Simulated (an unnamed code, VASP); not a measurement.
**Cross-check of H between VASP and the unnamed code**

Aim: how closely do two programs agree when they are given the same cell, functional and k mesh? The cell is taken from a series of runs on this material, whose earlier steps may have relaxed, scaled, displaced or heated it; both programs get it as it stands.

Calculated with the unnamed code; plane waves, with VASP 6.6.1 beside it; PBEsol.

## Step 1: Set-up

The structure is tetragonal, space group I4/mmm (No. 139). Conventional cell: a = 3.554 Å, b = 3.554 Å, c = 4.483 Å, α = 90.00°, β = 90.00°, γ = 90.00°. Nearest to H lie 1 H at 0.76 Å.

## Step 2: unnamed code: zone-centre phonons, PBEsol

The unnamed code runs on its default PAW (the set named soft_2) files.

Second derivatives magnify differences that forces hide, and they need a tight electronic threshold.

input.yaml

```yaml
crystal:
  lattice:
    - [-1.7769725979, 1.7769725979, 2.2412524953]
    - [1.7769725979, -1.7769725979, 2.2412524953]
    - [1.7769725979, 1.7769725979, -2.2412524953]
  atoms:
    - { symbol: H, position: [0.9153141962, 0.9153141962, 0.0] }
    - { symbol: H, position: [0.0846858038, 0.0846858038, 0.0] }
kpoints:
  mp_grid: { grid: [14, 14, 14] }
hamiltonian:
  xc: pbesol
scf:
  occupations: { method: fermi_dirac, width: 0.1 }
  n_extra_bands: 8
output:
  eigenvalues: true
phonons:
  method: fd
  supercell: [2, 2, 2]
  temperatures: { t_max: 1000, t_step: 50 }
  qpath:
    path:
      - [[0.0, 0.0, 0.0], [0.0, 0.0, 0.5], [0.25, 0.25, 0.25], [0.0, 0.5, 0.0], [0.0, 0.0, 0.0], [0.5, 0.5, -0.5], [0.40715199, 0.59284801, -0.40715199]]
      - [[-0.40715199, 0.40715199, 0.40715199], [0.0, 0.0, 0.0]]
      - [[0.0, 0.0, 0.5], [-0.31430399, 0.31430399, 0.5]]
      - [[0.5, 0.5, -0.31430399], [0.5, 0.5, -0.5]]
    npoints: 10
```

Command:

```bash
> dft run input.yaml --threads 4 --pin off --max-ram 8192MiB --backend cpu --events-out ev --progress --plain --runs-dir out
```

Numbers of over 12 decimals in the logs are rounded to 6 here.

Log:

```text
scf.n_extra_bands = 8 over 1 filled bands (N_el = 2.0): the run solves 9 bands
Engine: dft, aarch64-unknown-linux-gnu
Pseudopotentials: kind: paw
Pseudopotential: H, paw, valence charge 1, recommended cutoff 420 eV (normal), H.paw
Functional definition: PBEsol
  exchange = pbesol_x
  correlation = pbesol_c
Crystal: 16 atoms, lattice volume = 226.466 Å³
Basis set: ecut = 420 eV, 4467 PW (Γ), exchange–correlation on 96×96×96 points (8 copies of the dense FFT grid, shifted against one another)
Bands: 72, of which v1, the nominal top of the filled ones, is band 8 counted from 1 (7 counted from 0)
Symmetry: 128 space group operations
k-points: 40 of 343
Non-local potential: H, projectors of the file, l = 0: 2, l = 1: 1
PAW form: soft (Blöchl's): semilocal exchange-correlation on the pseudo side does not see the compensation charge
PAW one-centre angular grid: H, 110 points (default); XC on 64 Gauss nodes
Initial density: handed on by an earlier stage of this run
Initial wavefunctions: those handed on with the density
Functional: x = pbesol(κ = 0.804, μ = 0.123457), c = pbesol(β = 0.046)
SCF iter   1: F=—  HF=-249.862879 eV  |F-HF|=—  |Δ(HF+E_count)|=         —  Δρ=4.39e-8  dr2=1.90e-12  ethr=3.91e-12  ⟨swp⟩=3.0  Hψ=5413  notcnv=0  defer=20
preconditioner: auto → none  [insulator: Δε(μ)=8.973 eV  Ē_g=20.871 eV  σ=0.100 eV  W_gap=1.00  n_scr=14 (ndim 8)  ℏωp=9.9 eV  f_vac=0.028  D(μ)=0.00/eV (n_scr^D=0)  ε∞_Penn≈1.2]
SCF iter   2: F=-249.862879 eV  HF=-249.862879 eV  |F-HF|=1.31e-12  |Δ(HF+E_count)|=  3.35e-12  Δρ=1.93e-8  dr2=3.11e-13  ethr=1.00e-12  ⟨swp⟩=6.9  Hψ=5409  notcnv=0
SCF 1 converged in 2 iterations: F = -249.862879 eV  dr2 = 3.11e-13
  greatest PAW one-centre occupation: 0.364 electrons in one spin orbital (limit 2), on the H atom at site 15 (counted from 0), in its partial waves of l = 0
Symmetry: 2 space group operations
k-points: 100 of 343 (time reversal used)
iter 1 solved again at ethr=3.43e-8 eV; its pass at ethr=3.10e-3 eV (dr2=5.49e-6 eV) is discarded
SCF iter   1: F=—  HF=-249.862883 eV  |F-HF|=—  |Δ(HF+E_count)|=         —  Δρ=7.92e-5  dr2=6.73e-6  ethr=3.43e-8  ⟨swp⟩=2.6  Hψ=20768  notcnv=0  defer=100
preconditioner: auto → none  [insulator: Δε(μ)=8.972 eV  Ē_g=20.870 eV  σ=0.100 eV  W_gap=1.00  n_scr=14 (ndim 8)  ℏωp=9.9 eV  f_vac=0.028  D(μ)=0.00/eV (n_scr^D=0)  ε∞_Penn≈1.2]
SCF iter   2: F=—  HF=-249.862886 eV  |F-HF|=—  |Δ(HF+E_count)|=   2.67e-6  Δρ=3.61e-5  dr2=1.23e-6  ethr=3.43e-8  ⟨swp⟩=1.0  Hψ=1566  notcnv=0  defer=100
SCF iter   3: F=—  HF=-249.862879 eV  |F-HF|=—  |Δ(HF+E_count)|=   6.99e-6  Δρ=2.47e-6  dr2=1.15e-8  ethr=7.72e-9  ⟨swp⟩=2.2  Hψ=2380  notcnv=0  defer=100
SCF iter   4: F=—  HF=-249.862879 eV  |F-HF|=—  |Δ(HF+E_count)|=   5.77e-9  Δρ=5.74e-7  dr2=4.88e-10  ethr=7.19e-11  ⟨swp⟩=2.2  Hψ=2352  notcnv=0  defer=100
SCF iter   5: F=—  HF=-249.862879 eV  |F-HF|=—  |Δ(HF+E_count)|=  2.32e-11  Δρ=7.69e-8  dr2=1.59e-11  ethr=3.05e-12  ⟨swp⟩=2.4  Hψ=2395  notcnv=0  defer=100
SCF iter   6: F=-249.862879 eV  HF=-249.862879 eV  |F-HF|=8.53e-14  |Δ(HF+E_count)|=  3.64e-12  Δρ=1.29e-8  dr2=3.46e-13  ethr=1.00e-12  ⟨swp⟩=4.2  Hψ=10044  notcnv=0
SCF 2 converged in 6 iterations: F = -249.862879 eV  dr2 = 3.46e-13
  greatest PAW one-centre occupation: 0.364 electrons in one spin orbital (limit 2), on the H atom at site 14 (counted from 0), in its partial waves of l = 0
Symmetry: 8 space group operations
k-points: 40 of 343 (time reversal used)
iter 1 solved again at ethr=1.93e-7 eV; its pass at ethr=3.10e-3 eV (dr2=3.08e-5 eV) is discarded
SCF iter   1: F=—  HF=-249.862791 eV  |F-HF|=—  |Δ(HF+E_count)|=         —  Δρ=1.61e-4  dr2=3.40e-5  ethr=1.93e-7  ⟨swp⟩=1.0  Hψ=8013  notcnv=0  defer=41
preconditioner: auto → none  [insulator: Δε(μ)=8.966 eV  Ē_g=20.867 eV  σ=0.100 eV  W_gap=1.00  n_scr=14 (ndim 8)  ℏωp=9.9 eV  f_vac=0.028  D(μ)=0.00/eV (n_scr^D=0)  ε∞_Penn≈1.2]
SCF iter   2: F=—  HF=-249.862786 eV  |F-HF|=—  |Δ(HF+E_count)|=   4.97e-6  Δρ=5.70e-5  dr2=3.47e-6  ethr=1.93e-7  ⟨swp⟩=2.1  Hψ=858  notcnv=0  defer=41
SCF iter   3: F=—  HF=-249.862785 eV  |F-HF|=—  |Δ(HF+E_count)|=   1.08e-6  Δρ=7.09e-6  dr2=4.21e-8  ethr=2.17e-8  ⟨swp⟩=2.4  Hψ=909  notcnv=0  defer=41
SCF iter   4: F=—  HF=-249.862777 eV  |F-HF|=—  |Δ(HF+E_count)|=   7.50e-6  Δρ=1.57e-6  dr2=2.79e-9  ethr=2.63e-10  ⟨swp⟩=1.6  Hψ=747  notcnv=0  defer=41
SCF iter   5: F=—  HF=-249.862777 eV  |F-HF|=—  |Δ(HF+E_count)|=   2.58e-9  Δρ=9.27e-8  dr2=1.72e-11  ethr=1.74e-11  ⟨swp⟩=2.5  Hψ=930  notcnv=0  defer=41
SCF iter   6: F=-249.862777 eV  HF=-249.862777 eV  |F-HF|=1.42e-13  |Δ(HF+E_count)|=  4.38e-12  Δρ=2.05e-8  dr2=5.73e-13  ethr=1.00e-12  ⟨swp⟩=4.4  Hψ=4021  notcnv=0
SCF 3 converged in 6 iterations: F = -249.862777 eV  dr2 = 5.73e-13
  greatest PAW one-centre occupation: 0.364 electrons in one spin orbital (limit 2), on the H atom at site 0 (counted from 0), in its partial waves of l = 0
iter 1 solved again at ethr=8.65e-12 eV; its pass at ethr=3.10e-3 eV (dr2=1.38e-9 eV) is discarded
SCF iter   1: F=—  HF=-249.862768 eV  |F-HF|=—  |Δ(HF+E_count)|=         —  Δρ=1.20e-6  dr2=1.08e-9  ethr=8.65e-12  ⟨swp⟩=2.1  Hψ=8242  notcnv=0  defer=1
preconditioner: auto → none  [insulator: Δε(μ)=8.975 eV  Ē_g=20.873 eV  σ=0.100 eV  W_gap=1.00  n_scr=14 (ndim 8)  ℏωp=9.9 eV  f_vac=0.028  D(μ)=0.00/eV (n_scr^D=0)  ε∞_Penn≈1.2]
SCF iter   2: F=—  HF=-249.862772 eV  |F-HF|=—  |Δ(HF+E_count)|=   4.53e-6  Δρ=4.89e-7  dr2=1.26e-10  ethr=6.75e-12  ⟨swp⟩=2.0  Hψ=940  notcnv=0  defer=1
SCF iter   3: F=-249.862772 eV  HF=-249.862772 eV  |F-HF|=1.07e-11  |Δ(HF+E_count)|=  1.56e-10  Δρ=1.00e-7  dr2=5.15e-12  ethr=1.00e-12  ⟨swp⟩=3.5  Hψ=4632  notcnv=0
SCF 4 converged in 3 iterations: F = -249.862772 eV  dr2 = 5.15e-12
  greatest PAW one-centre occupation: 0.365 electrons in one spin orbital (limit 2), on the H atom at site 1 (counted from 0), in its partial waves of l = 0
WARN: phonons: 12275 modes above zero would be rigid motions if what is in doubt were free, and are counted in the zero-point energy, free energy, entropy and heat capacity. With what each adds to F at 1000 K, by the weight of its row in the mesh: 4.84 cm⁻¹ (-0.000 eV; rigid weight 1.000, of which rotation 0.003), 5.97 cm⁻¹ (-0.000 eV; rigid weight 1.000, of which rotation 0.002), 14.86 cm⁻¹ (-0.000 eV; rigid weight 1.000, of which rotation 0.000), 8.91 cm⁻¹ (-0.000 eV; rigid weight 1.000, of which rotation 0.002), 9.63 cm⁻¹ (-0.000 eV; rigid weight 1.000, of which rotation 0.000), 12.89 cm⁻¹ (-0.000 eV; [rest of the remark cut]
SCF converged after 2 iterations
Free energy (F): -249.862879 eV
Harris-Foulkes:  -249.862879 eV  (|F-HF|=1.31e-12)
Internal energy: -249.862879 eV  (E = F + TS)
E sigma→0 (E₀):  -249.862879 eV
Fermi energy:    -3.687947 eV
--- Per-component energies (eV) ---
  E_band       = -141.765075
  E_kinetic    = 210.249657
  E_local      = -368.903848  (includes V_loc(G=0)·N_el)
  E_nonlocal   = 26.072038
  E_hartree    = 88.560648
  E_xc         = -135.656636
  E_vxc        = -175.730820  (∫ρ·V_xc dr)
  E_paw        = -8.360646  (= ΣΔE_a)
  E_vpaw       = -10.554532  (= ΣTr[D̂ρ^β])
  E_aug_tail   = -0.018860  (compensation charges beyond the density's cutoff)
  E_ewald      = -61.805232
  E_smearing   = -0.000000  (= −TS)
  E_closure    = -0.000000  (closes the sum)
  Σ components = -249.862879   (vs F -249.862879, Δ=0.00e0)
--- Forces (eV/Å), atoms counted from 1 ---
  atom   1  H      0.00000000    -0.00000000    -0.00077084
  atom   2  H     -0.00000000    -0.00000000     0.00077084
  atom   3  H     -0.00000000     0.00000000    -0.00077084
  atom   4  H     -0.00000000     0.00000000     0.00077084
  atom   5  H      0.00000000    -0.00000000    -0.00077084
  atom   6  H     -0.00000000     0.00000000     0.00077084
  atom   7  H     -0.00000000    -0.00000000    -0.00077084
  atom   8  H     -0.00000000    -0.00000000     0.00077084
  atom   9  H     -0.00000000     0.00000000    -0.00077084
  atom  10  H     -0.00000000     0.00000000     0.00077084
  atom  11  H     -0.00000000    -0.00000000    -0.00077084
  atom  12  H      0.00000000    -0.00000000     0.00077084
  atom  13  H     -0.00000000    -0.00000000    -0.00077084
  atom  14  H     -0.00000000     0.00000000     0.00077084
  atom  15  H      0.00000000    -0.00000000    -0.00077084
  atom  16  H     -0.00000000    -0.00000000     0.00077084
  max |Σ_I F_I| component: 1.43e-17 eV/Å
--- Band table (eV; the first three rows and the last of 40) ---
  k-point 0: bands = [... 4 lower, -8.8090, -8.6183, -8.6183, -8.2268, 0.7465, 0.7465, 0.7465, 0.7465, ... 60 higher]
  k-point 1: bands = [... 4 lower, -8.8150, -8.6982, -8.5974, -8.2444, 0.8592, 0.8592, 0.8592, 0.8592, ... 60 higher]
  k-point 2: bands = [... 4 lower, -8.8287, -8.8287, -8.5400, -8.2951, 1.1432, 1.1432, 1.1432, 1.1432, ... 60 higher]
  k-point 39: bands = [... 4 lower, -8.8901, -8.7038, -8.5667, -8.5667, 1.7516, 1.7516, 2.6242, 2.6242, ... 60 higher]
--- Phonons: 3 displaced members + reference (amplitude 0.0025 Å, Σ member SCF iterations 15) ---
  symmetry images taken by strict's conditions (phonons.symmetry_images: auto; settled by no image being taken that strict refuses)
  ASR residual: 3.576e-4 → 0.000e0 eV/Å²; symmetrization residual: 2.177e-5 eV/Å²
  largest component of a force at the reference: 7.7e-4 eV/Å
  ASR residual per site (eV/Å²): 3.58e-4 3.58e-4
  Γ frequencies (cm⁻¹): 0.00 0.00 0.00 152.61 152.61 4227.80
  density of states and harmonic sums: on the 22×22×24 q-mesh, interpolated from the force constants of a 2×2×2 supercell (no non-analytic term)
  largest difference from the sums on the solved wave vectors: F 2.75e-2 eV, S 2.80e-5 and C_V 2.15e-6 eV/K
  zero-point energy: 0.288777 eV/cell   skipped modes (ω ≤ 0): 2610, of them read as no rigid motion or as one in doubt: 2607 (8.688e-1 modes/cell left out, lowest -126.07 cm⁻¹)   rigid motions above zero, counted: 12275   left out of the sums: 1.45e-1 of the cell's modes: C_V's classical limit lies that fraction below 3 k_B per atom; for a crystal, a wire or a layer, F and S can be off by more, and a phonons.interpolated_qmesh denser along its periods is the remedy for the sampling
```

The job ended after 15 s (4 threads of Arm Neoverse V2, shared host; peak memory 1.8 GiB).

Reading the cycles: dr2 is the Hartree energy of the density residual (eV), the measure of convergence; HF is the Harris–Foulkes estimate of the energy, which meets the free energy F at convergence.

(Part 1 of 2 ends here.)

[Lines on the potential files, build, host, timing and source positions are cut from VASP's logs without a mark.]

[Logs are printed without paths, hosts, clocks, repeated set-up lines and the standing remarks that a program may print on its own settings, such as how far it seeks lower states.]

[Hosts, paths, dates, database ids (printed as entryN), source tags and the programs' standing remarks are cut or masked in the printed files.]

[VASP runs that did not converge can be left out without a line of their own.]
